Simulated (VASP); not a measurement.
# BaFeO3 (Pm-3m) in VASP: a series of runs, part 2 of 2

VASP 6.6.1. Earlier steps stand in the parts before.

## (4) Single point, PBEsol, collinear spin, ferromagnetic start (12.90 Å³/atom)

This run uses another cell than the first one, of 12.90 Å³/atom.

Contents of INCAR:

```
  ALGO = Normal
  EDIFF = 1E-6
  ENCUT = 520
  GGA = PS
  ISIF = 2
  ISMEAR = 0
  ISPIN = 2
  LASPH = True
  LCHARG = False
  LMAXMIX = 4
  LORBIT = 11
  LREAL = False
  LWAVE = False
  MAGMOM = 0 2.92 0.18 0.18 0.18
  NBANDS = 30
  NELM = 150
  PREC = Accurate
  SIGMA = 0.1
```

Contents of KPOINTS:

```
k-points
0
Gamma
  10 10 10
```

Contents of POSCAR:

```
BaFeO3
1.0
    4.0100555184      0.0000000000      0.0000000000
    0.0000000000      4.0100555184      0.0000000000
    0.0000000000      0.0000000000      4.0100555184
Ba Fe O
1 1 3
Direct
    0.0000000000      0.0000000000      0.0000000000
    0.5000000000      0.5000000000      0.5000000000
    0.5000000000      0.5000000000      0.0000000000
    0.0000000000      0.5000000000      0.5000000000
    0.5000000000      0.0000000000      0.5000000000
```

Potentials or basis: VASP PAW PBE potentials, release 64 (Ba_sv, Fe, O).

Started as:

```sh
> cat potpaw_PBE.64/Ba_sv/POTCAR potpaw_PBE.64/Fe/POTCAR potpaw_PBE.64/O/POTCAR > POTCAR
> mpirun -np 1 vasp_std > vasp.out
```

OUTCAR:

```text
EDIFF = 1E-6
   ENCUT = 520
   GGA = PS
   ISIF = 2
   ISMEAR = 0
   ISPIN = 2
   LASPH = True
   LORBIT = 11
   LREAL = False
   NELM = 150
   PREC = Accurate

 ion  position               nearest neighbor table
   1  0.000  0.000  0.000-   3 2.84   4 2.84   5 2.84   4 2.84   5 2.84   3 2.84   4 2.84   4 2.84
                             3 2.84   5 2.84   5 2.84   3 2.84   2 3.47   2 3.47   2 3.47   2 3.47
   2  0.500  0.500  0.500-   3 2.01   4 2.01   5 2.01   3 2.01   5 2.01   4 2.01   1 3.47   1 3.47
                             1 3.47   1 3.47   1 3.47   1 3.47   1 3.47   1 3.47
   3  0.500  0.500  0.000-   2 2.01   2 2.01   1 2.84   1 2.84   1 2.84   1 2.84
   4  0.000  0.500  0.500-   2 2.01   2 2.01   1 2.84   1 2.84   1 2.84   1 2.84
   5  0.500  0.000  0.500-   2 2.01   2 2.01   1 2.84   1 2.84   1 2.84   1 2.84

  LATTYP: Found a simple cubic cell.
 ALAT       =     4.0100555184

  Lattice vectors:

 A1 = (   4.0100555184,   0.0000000000,   0.0000000000)
[... 1801 lines left out ...]
  --------------------------------------------------------------------------------------
  -------------------------------------------------------------------------------------
  Total       -4.2957234     -4.2957234     -4.2957234      0.0000000      0.0000000     -0.0000000
  in kB     -106.7322681   -106.7322681   -106.7322681      0.0000000      0.0000000     -0.0000000
  external PRESSURE =    -106.7322681 kB  Pullay stress =       0.0000000 kB

 VOLUME and BASIS-vectors are now :
 -----------------------------------------------------------------------------
  energy-cutoff  :      520.00
  volume of cell :       64.48
      direct lattice vectors                 reciprocal lattice vectors
     4.010055518  0.000000000  0.000000000     0.249373106  0.000000000  0.000000000
     0.000000000  4.010055518  0.000000000     0.000000000  0.249373106  0.000000000
     0.000000000  0.000000000  4.010055518     0.000000000  0.000000000  0.249373106

 POSITION                                       TOTAL-FORCE (eV/Angst)
 -----------------------------------------------------------------------------------
      0.00000      0.00000      0.00000         0.000000      0.000000      0.000000
      2.00503      2.00503      2.00503         0.000000      0.000000      0.000000
      2.00503      2.00503      0.00000         0.000000      0.000000      0.000000
      0.00000      2.00503      2.00503         0.000000      0.000000      0.000000
      2.00503      0.00000      2.00503         0.000000      0.000000      0.000000
 -----------------------------------------------------------------------------------
    total drift:                                0.000000      0.000000     -0.000000

  FREE ENERGIE OF THE ION-ELECTRON SYSTEM (eV)
  ---------------------------------------------------
  free  energy   TOTEN  =       -36.3160467173 eV

  energy  without entropy=      -36.3086937377  energy(sigma->0) =      -36.31237023

 total charge

# of ion       s       p       d       tot
------------------------------------------
    1        2.001   5.627   0.316   7.944
    2        0.372   0.543   5.924   6.839
    3        1.563   3.354   0.000   4.917
    4        1.563   3.354   0.000   4.917
    5        1.563   3.354   0.000   4.917
--------------------------------------------------
tot          7.062  16.233   6.240  29.535

 magnetization (x)

# of ion       s       p       d       tot
------------------------------------------
    1        0.001   0.010   0.006   0.017
    2        0.019   0.014   2.940   2.973
    3        0.010   0.144   0.000   0.154
    4        0.010   0.144   0.000   0.154
    5        0.010   0.144   0.000   0.154
--------------------------------------------------
tot          0.050   0.457   2.946   3.452
```

Run time: 93 s. Hardware: 1 thread of AMD EPYC 9R45 (Zen 5), shared host; peak memory 0.28 GiB.

What came out:

| Item | Value |
| --- | --- |
| Free energy | -36.3160 eV |
| Pressure | -10.7 GPa |
| Net moment | 3.63 μB per cell |
| Site moments | Ba +0.02; Fe +2.97; O +0.15 μB |
| Valence electrons inside the program's atomic spheres | Ba 7.94; Fe 6.84; O 4.92 |

Caveat: the cell stands under tension; the PAW data sets were made with another functional, which shifts forces and pressure a little; spin-orbit coupling is left out, which moves the levels of the heavy elements; a cell with one magnetic atom can't hold antiferromagnetic order, which such compounds often take; semilocal functionals often make such compounds metallic where correlation or magnetic order opens a gap, which also shifts bond lengths.

## (5) Single point, PBEsol, collinear spin, ferromagnetic start

This run uses another cell than the first one, of 12.99 Å³/atom.

Contents of INCAR:

```
SYSTEM = BaFeO3
  PREC = Accurate
  ENCUT = 520
  EDIFF = 1E-7
  ISMEAR = 0
  SIGMA = 0.1
  LREAL = .False.
  LASPH = .True.
  NELM = 150
  ALGO = Normal
  ISIF = 2
  LWAVE = .False.
  LCHARG = .False.
  ISPIN = 2
  MAGMOM = 0 2.92 0.18 0.18 0.18
  LORBIT = 11
  LMAXMIX = 4
  GGA = PS
  NBANDS = 30
```

Contents of KPOINTS:

```
regular mesh
0
Gamma
  10 10 10
  0 0 0
```

Changes to POSCAR since step 4:

```diff
@@ -2,5 +2,5 @@
 1.0
-    4.0100555184      0.0000000000      0.0000000000
-    0.0000000000      4.0100555184      0.0000000000
-    0.0000000000      0.0000000000      4.0100555184
+    4.0200000000      0.0000000000      0.0000000000
+    0.0000000000      4.0200000000      0.0000000000
+    0.0000000000      0.0000000000      4.0200000000
 Ba Fe O
```

Potentials or basis: VASP PAW PBE potentials, release 64 (Ba_sv, Fe, O).

Started as:

```sh
> cat potpaw_PBE.64/Ba_sv/POTCAR potpaw_PBE.64/Fe/POTCAR potpaw_PBE.64/O/POTCAR > POTCAR
> mpirun -np 1 vasp_std > vasp.out
```

OUTCAR:

```text
SYSTEM = BaFeO3
   PREC = Accurate
   ENCUT = 520
   EDIFF = 1E-7
   ISMEAR = 0
   LREAL = .False.
   LASPH = .True.
   NELM = 150
   ISIF = 2
   ISPIN = 2
   LORBIT = 11
   GGA = PS

 ion  position               nearest neighbor table
   1  0.000  0.000  0.000-   3 2.84   4 2.84   5 2.84   4 2.84   5 2.84   3 2.84   4 2.84   4 2.84
                             3 2.84   5 2.84   5 2.84   3 2.84   2 3.48   2 3.48   2 3.48   2 3.48
   2  0.500  0.500  0.500-   3 2.01   4 2.01   5 2.01   3 2.01   5 2.01   4 2.01   1 3.48   1 3.48
                             1 3.48   1 3.48   1 3.48   1 3.48   1 3.48   1 3.48
   3  0.500  0.500  0.000-   2 2.01   2 2.01   1 2.84   1 2.84   1 2.84   1 2.84
   4  0.000  0.500  0.500-   2 2.01   2 2.01   1 2.84   1 2.84   1 2.84   1 2.84
   5  0.500  0.000  0.500-   2 2.01   2 2.01   1 2.84   1 2.84   1 2.84   1 2.84

  LATTYP: Found a simple cubic cell.
 ALAT       =     4.0200000000

  Lattice vectors:

 A1 = (   4.0200000000,   0.0000000000,   0.0000000000)
 A2 = (   0.0000000000,   4.0200000000,   0.0000000000)
 A3 = (   0.0000000000,   0.0000000000,   4.0200000000)

Analysis of symmetry for initial positions (statically):
=====================================================================
 Subroutine PRICEL returns:
 Original cell was already a primitive cell.

 Routine SETGRP: Setting up the symmetry group for a
 simple cubic supercell.

 Subroutine GETGRP returns: Found 48 space group operations
 (whereof 48 operations were pure point group operations)
 out of a pool of 48 trial point group operations.

The static configuration has the point symmetry O_h .

Analysis of symmetry for dynamics (positions and initial velocities):
=====================================================================
 Subroutine PRICEL returns:
 Original cell was already a primitive cell.

 Routine SETGRP: Setting up the symmetry group for a
 simple cubic supercell.

 Subroutine GETGRP returns: Found 48 space group operations
 (whereof 48 operations were pure point group operations)
 out of a pool of 48 trial point group operations.

The dynamic configuration has the point symmetry O_h .

Analysis of structural, dynamic, and magnetic symmetry:
=====================================================================
 Subroutine PRICEL returns:
 Original cell was already a primitive cell.

 Routine SETGRP: Setting up the symmetry group for a
 simple cubic supercell.

 Subroutine GETGRP returns: Found 48 space group operations
 (whereof 48 operations were pure point group operations)
 out of a pool of 48 trial point group operations.

The overall configuration has the point symmetry O_h .

 Subroutine INISYM returns: Found 48 space group operations
 (whereof 48 operations are pure point group operations),
 and found     1 'primitive' translations

----------------------------------------------------------------------------------------

                                     Primitive cell

  volume of cell :      64.9648

  direct lattice vectors                    reciprocal lattice vectors
     4.020000000  0.000000000  0.000000000     0.248756219  0.000000000  0.000000000
     0.000000000  4.020000000  0.000000000     0.000000000  0.248756219  0.000000000
     0.000000000  0.000000000  4.020000000     0.000000000  0.000000000  0.248756219

  length of vectors
     4.020000000  4.020000000  4.020000000     0.248756219  0.248756219  0.248756219
[... 92 lines left out ...]
   NFREE  =      0    steps in history (QN), initial steepest desc. (CG)
   ISIF   =      2    stress and relaxation
   ISYM   =      2    0-nonsym 1-usesym 2-fastsym
   POTIM  = 0.5000    time-step for ionic-motion
   TEBEG  =    0.0;   TEEND  =   0.0 temperature during run
   PSTRESS=    0.0 pullay stress
   NELECT =      36.0000    total number of electrons
   NUPDOWN=      -1.0000    fix difference up-down
   EMIN   =  10.00;   EMAX   =-10.00  energy-range for DOS
   EFERMI =   0.00;   METHOD = LEGACY
   ISMEAR =     0;   SIGMA  =   0.10  broadening in eV -4-tet -1-fermi 0-gaus
   EFERMI_NEDOS =   21; number of points for ismear=-14 and -15
   IALGO  =     38    algorithm
   IMIX   =      4    mixing-type and parameters
     AMIX     =   0.40;   BMIX     =  1.00
     AMIX_MAG =   1.60;   BMIX_MAG =  1.00
  volume/ion in A,a.u.               =      12.99        87.68
  Fermi-wavevector in a.u.,A,eV,Ry     =   1.344672  2.541061 24.601267  1.808142
  Thomas-Fermi vector in A             =   2.472647
   LORBIT       =     11    0 simple, 1 ext, 2 COOP (PROOUT), +10 PAW based schemes
   GGA     = PS    functional components
   LHFCALC =     F    Hartree Fock is set to
   AEXX    =    0.0000 exact exchange contribution
   IVDW    =     0    specifies the selected vdW correction
   LEPSILON=     F    determine dielectric tensor
   LRPA    =     F    only Hartree local field effects (RPA)
 spin polarized calculation
 Gauss-broadening in eV      SIGMA  =   0.10
  energy-cutoff  :      520.00
  volume of cell :       64.96
 maximum number of plane-waves:      1775
 NGX is ok and might be reduce to    30
   NGX = 15   NGY = 15   NGZ = 15

 number of electron      35.9999989 magnetization       3.6476795

 Free energy of the ion-electron system (eV)
  ---------------------------------------------------
  ext. energy  EPLUGINS =         0.00000000
  ---------------------------------------------------
  free energy    TOTEN  =       -36.28359302 eV

  energy without entropy =      -36.27596554  energy(sigma->0) =      -36.27977928

 E-fermi :   2.6730     XC(G=0): -11.3340

 val. band max:        2.6606551463   @ k =   0.1000   0.1000   0.1000
 cond. band min:       2.6747437327   @ k =   0.3000   0.2000   0.2000
 fundamental gap:      0.0140885865
 Fermi energy:         2.6730274968

 spin component 1

 k-point     1 :       0.0000    0.0000    0.0000
  band No.  band energies     occupation
      1     -22.3739      1.00000
      2     -14.9659      1.00000
      3     -13.9606      1.00000
      4     -13.9606      1.00000
      5      -7.5622      1.00000
      6      -7.5622      1.00000
[... 781 lines left out ...]
     29      17.0820      0.00000
     30      17.4858      0.00000

 [... further k-points ...]

 spin component 2

 k-point     1 :       0.0000    0.0000    0.0000
  band No.  band energies     occupation
      1     -22.3566      1.00000
      2     -14.6813      1.00000
      3     -13.6336      1.00000
      4     -13.6336      1.00000
      5      -7.5334      1.00000
      6      -7.5334      1.00000
[... 781 lines left out ...]
     29      17.4612      0.00000
     30      17.8920      0.00000

 [... further k-points ...]

------------------------ aborting loop because EDIFF is reached ----------------------------------------

  FORCE on cell =-STRESS in cart. coord.  units (eV):
  Direction    XX          YY          ZZ          XY          YZ          ZX
  --------------------------------------------------------------------------------------
  -------------------------------------------------------------------------------------
  Total       -4.6040140     -4.6040140     -4.6040140     -0.0000000      0.0000000      0.0000000
  in kB     -113.5452721   -113.5452721   -113.5452721     -0.0000000      0.0000000      0.0000000
  external PRESSURE =    -113.5452721 kB  Pullay stress =       0.0000000 kB

 VOLUME and BASIS-vectors are now :
 -----------------------------------------------------------------------------
  energy-cutoff  :      520.00
  volume of cell :       64.96
      direct lattice vectors                 reciprocal lattice vectors
     4.020000000  0.000000000  0.000000000     0.248756219  0.000000000  0.000000000
     0.000000000  4.020000000  0.000000000     0.000000000  0.248756219  0.000000000
     0.000000000  0.000000000  4.020000000     0.000000000  0.000000000  0.248756219

 POSITION                                       TOTAL-FORCE (eV/Angst)
 -----------------------------------------------------------------------------------
      0.00000      0.00000      0.00000         0.000000      0.000000      0.000000
      2.01000      2.01000      2.01000         0.000000      0.000000      0.000000
      2.01000      2.01000      0.00000         0.000000      0.000000      0.000000
      0.00000      2.01000      2.01000         0.000000      0.000000      0.000000
      2.01000      0.00000      2.01000         0.000000      0.000000      0.000000
 -----------------------------------------------------------------------------------
    total drift:                                0.000000      0.000000     -0.000000

  FREE ENERGIE OF THE ION-ELECTRON SYSTEM (eV)
  ---------------------------------------------------
  free  energy   TOTEN  =       -36.2835930164 eV

  energy  without entropy=      -36.2759655387  energy(sigma->0) =      -36.27977928

 total charge

# of ion       s       p       d       tot
------------------------------------------
    1        2.000   5.626   0.311   7.937
    2        0.369   0.536   5.917   6.822
    3        1.563   3.351   0.000   4.914
    4        1.563   3.351   0.000   4.914
    5        1.563   3.351   0.000   4.914
--------------------------------------------------
tot          7.059  16.215   6.228  29.501

 magnetization (x)

# of ion       s       p       d       tot
------------------------------------------
    1        0.001   0.010   0.006   0.017
    2        0.019   0.014   2.958   2.992
    3        0.010   0.145   0.000   0.155
    4        0.010   0.145   0.000   0.155
    5        0.010   0.145   0.000   0.155
--------------------------------------------------
tot          0.050   0.458   2.964   3.472
```

Wall time 1.7 min (1 thread of AMD EPYC 9R45 (Zen 5), shared host); peak memory 0.28 GiB.

Results:

```yaml
Free_energy: -36.2836 eV
Pressure: -11.4 GPa
Net_moment: 3.65 μB per cell
Site_moments: Ba +0.02; Fe +2.99; O +0.15 μB
Valence_electrons_inside_the_program's_atomic_spheres: Ba 7.94; Fe 6.82; O 4.91
```

Caveat: the cell stands under tension; the PAW data sets were made with another functional, which shifts forces and pressure a little; spin-orbit coupling is left out, which moves the levels of the heavy elements; a cell with one magnetic atom can't hold antiferromagnetic order, which such compounds often take; semilocal functionals often make such compounds metallic where correlation or magnetic order opens a gap, which also shifts bond lengths. With open d or f shells a metallic result of PBEsol can be an artefact of self-interaction; +U or a hybrid may open a gap.

## (6) Single point, PBEsol, collinear spin, ferromagnetic start (11.02 Å³/atom)

This run uses another cell than the first one, of 11.02 Å³/atom.

Changes to INCAR since step 5:

```diff
@@ -3,3 +3,3 @@
   ENCUT = 520
-  EDIFF = 1E-7
+  EDIFF = 1E-6
   ISMEAR = 0
```

KPOINTS is that of step 5.

Changes to POSCAR since step 5:

```diff
@@ -2,5 +2,5 @@
 1.0
-    4.0200000000      0.0000000000      0.0000000000
-    0.0000000000      4.0200000000      0.0000000000
-    0.0000000000      0.0000000000      4.0200000000
+    3.8053575386      0.0000000000      0.0000000000
+    0.0000000000      3.8053575386      0.0000000000
+    0.0000000000      0.0000000000      3.8053575386
 Ba Fe O
```

Potentials or basis: VASP PAW PBE potentials, release 64 (Ba_sv, Fe, O).

Started as:

```sh
> cat potpaw_PBE.64/Ba_sv/POTCAR potpaw_PBE.64/Fe/POTCAR potpaw_PBE.64/O/POTCAR > POTCAR
> mpirun -np 1 vasp_std > vasp.out
```

Run time: 4.7 min. Hardware: 1 thread of Intel Xeon 8259CL, shared host; peak memory 0.28 GiB.

The run converged. Its results:

```
Free energy                                           : -36.2879 eV
Pressure                                              : 15.3 GPa
Net moment                                            : 3.44 μB per cell
Site moments                                          : Ba +0.03; Fe +2.72; O +0.17 μB
Valence electrons inside the program's atomic spheres : Ba 8.11; Fe 7.27; O 5.00
```

Levels at points of the mesh, in eV from the Fermi level:
Spin up:
```csv
k point,band 18,band 19,band 20,band 21,band 22,band 23
"(0.00, 0.00, 0.00)",-2.09,-0.98,-0.98,-0.98,4.49,4.49
"(0.50, 0.00, 0.00)",-1.98,-0.79,-0.79,0.61,6.90,7.76
"(0.50, 0.50, 0.00)",-1.29,-1.12,-0.90,2.83,8.08,8.21
"(0.50, 0.50, 0.50)",-0.40,-0.40,2.84,2.84,6.65,6.65
```
Spin down:
```csv
k point,band 13,band 14,band 15,band 16,band 17,band 18,band 19,band 20
"(0.00, 0.00, 0.00)",-1.88,-0.79,-0.79,-0.79,-0.64,-0.64,-0.64,0.49
"(0.50, 0.00, 0.00)",-2.82,-2.76,-1.68,-1.68,-0.71,0.51,1.07,1.07
"(0.50, 0.50, 0.00)",-3.69,-1.32,-1.32,-0.67,0.93,0.93,1.09,1.38
"(0.50, 0.50, 0.50)",-3.04,-0.56,-0.56,-0.56,1.59,1.59,1.59,4.51
```

Caveat: the cell stands under pressure; the PAW data sets were made with another functional, which shifts forces and pressure a little; spin-orbit coupling is left out, which moves the levels of the heavy elements; a cell with one magnetic atom can't hold antiferromagnetic order, which such compounds often take; semilocal functionals often make such compounds metallic where correlation or magnetic order opens a gap, which also shifts bond lengths.

## (7) The runs side by side

```tsv
task	potentials or basis	cell	k mesh	cutoff (eV)	gap on the mesh (eV)	pressure (GPa)	moment (μB)	relaxed volume (Å³/atom)
relaxation of cell and atoms	VASP PAW PBE potentials, release 64 (Ba_sv, Fe_sv, O)	relaxed from a = 3.885 Å, 5 atoms	10 × 10 × 10	600	none	0.0	3.49	11.81
relaxation of cell and atoms	VASP PAW PBE potentials, release 64 (Ba_sv, Fe_sv, O)	relaxed from a = 4.020 Å, 5 atoms	6 × 6 × 6	600	none	0.0	3.66	11.88
single point	VASP PAW PBE potentials, release 64 (Ba_sv, Fe, O)	a = 4.010 Å, 5 atoms	10 × 10 × 10	520	none	-10.7	3.63	-
single point	VASP PAW PBE potentials, release 64 (Ba_sv, Fe, O)	a = 4.020 Å, 5 atoms	10 × 10 × 10	520	none	-11.4	3.65	-
single point	VASP PAW PBE potentials, release 64 (Ba_sv, Fe, O)	a = 3.805 Å, 5 atoms	10 × 10 × 10	520	none	15.3	3.44	-
```

Alike in all rows: level PBEsol; spin collinear, ferromagnetic start; smearing gaussian 0.1 eV.

Caveats: the PAW data sets were made with another functional, which shifts forces and pressure a little; spin-orbit coupling is left out, which moves the levels of the heavy elements; a cell with one magnetic atom can't hold antiferromagnetic order, which such compounds often take; semilocal functionals often make such compounds metallic where correlation or magnetic order opens a gap, which also shifts bond lengths; the cell stands under tension (at least some runs); the cell stands under pressure (at least some runs).

Total energies depend on the potentials used, so only differences within one code and one set of settings carry meaning.

The gap in the log of VASP goes by the Fermi energy; the results here count the filled bands.